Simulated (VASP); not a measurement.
Cost and result of VASP (PAW) for the bulk modulus of Sn (diamond). Static lattice, third-order Birch-Murnaghan fit over five volumes. The cost counts the five points of the equation of state, each on the mesh and cut-off of its row, so the ratios hold those differences too. With PBE it took about 2 core-minutes. The timings are rough (shared machines, no repeats); factors under 2 mean little.

Measured: 42.8 GPa at 0 K (as given by Daniel Mejia-Rodriguez et al., Physical Review B (2018), arXiv:1807.09216; 0 K value with the zero-point phonon effect removed).

| level | k-mesh | cut-off (eV) | bulk modulus (GPa) | error (%) | cost over PBE |
|---|---|---|---|---|---|
| LDA | 10×10×10 | 520 | 44.4 | +3.8 | within a factor of 2 |
| PBEsol | 10×10×10 | 520 | 40.8 | -4.7 | within a factor of 2 |
| PBE | 10×10×10 | 520 | 35.2 | -17.8 | reference |
| r2SCAN | 10×10×10 | 520 | 42.9 | +0.3 | about 5 times |
| SCAN | 10×10×10 | 520 | 39.4 | -7.9 | about 10 times |

Within 5 % of the measurement lie LDA, PBEsol, r2SCAN; LDA, PBEsol stand at the low end of their costs, within a factor of 2 against PBE.

Left out are levels that failed, ran on another kind of processor or have no fit band path; at most nine are shown.

The compound is Sn in the diamond structure, grey tin, stable below 13 °C.
